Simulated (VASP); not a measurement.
# RbCaH3: single point with r2SCAN

Crystal: RbCaH3.

```xyz
5
Lattice="4.5470 0.0000 0.0000 0.0000 4.5470 0.0000 0.0000 0.0000 4.5470" Properties=species:S:1:pos:R:3 pbc="T T T"
Rb    0.0361    0.0361    0.0361
Ca    2.2735    2.2735    2.2735
H     0.0000    2.2735    2.2735
H     2.2735    0.0000    2.2735
H     2.2735    2.2735    0.0000
```

This cell differs from its parent crystal: all Rb atoms moved +0.062 Å, as atom 1 along Cartesian [1 1 1].

```
Program             : VASP 6.6.1
Task                : single point
Functional          : r2SCAN
Potentials or basis : VASP PAW PBE potentials, release 64 (Rb_sv, Ca_sv, H)
Cutoff              : 520 eV
k mesh              : 6 × 6 × 6
Occupations         : gaussian, width 0.05 eV
Spin                : no spin polarisation
```

```
Pressure               : -0.4 GPa
Largest force          : 0.070 eV/Å
Band gap on the k mesh : 3.78 eV, direct
```

Forces on the atoms (eV/Å):
```
Rb  -0.040 -0.040 -0.040
Ca   0.033  0.033  0.033
H    0.010 -0.001 -0.001
H   -0.001  0.010 -0.001
H   -0.001 -0.001  0.010
```

Levels at points of the mesh, in eV from the valence-band top:
```csv
k point,band 7,band 8,band 9,band 10,band 11,band 12,band 13,band 14,band 15,band 16
"(0.00, 0.00, 0.00)",-9.62,-9.62,-2.65,-0.33,-0.33,6.87,6.87,6.87,8.01,8.01
"(0.50, 0.00, 0.00)",-9.61,-9.61,-1.45,-0.62,-0.11,6.29,6.33,6.54,6.91,7.12
"(0.50, 0.50, 0.00)",-9.76,-9.60,-1.08,0.00,0.00,3.78,5.72,5.72,6.50,7.09
"(0.50, 0.50, 0.50)",-9.74,-9.74,-0.18,-0.18,-0.18,5.03,5.03,5.03,6.56,7.14
```

It took 93 s on 1 thread of Intel(R) Xeon(R) 6975P-C (Granite Rapids), with other jobs on the host, peak memory 0.24 GiB.

Caveat: the cell differs from its parent crystal (all Rb atoms moved +0.062 Å, as atom 1 along Cartesian [1 1 1]); the PAW data sets were made with another functional, which shifts forces and pressure a little. A k mesh can miss the band edges.
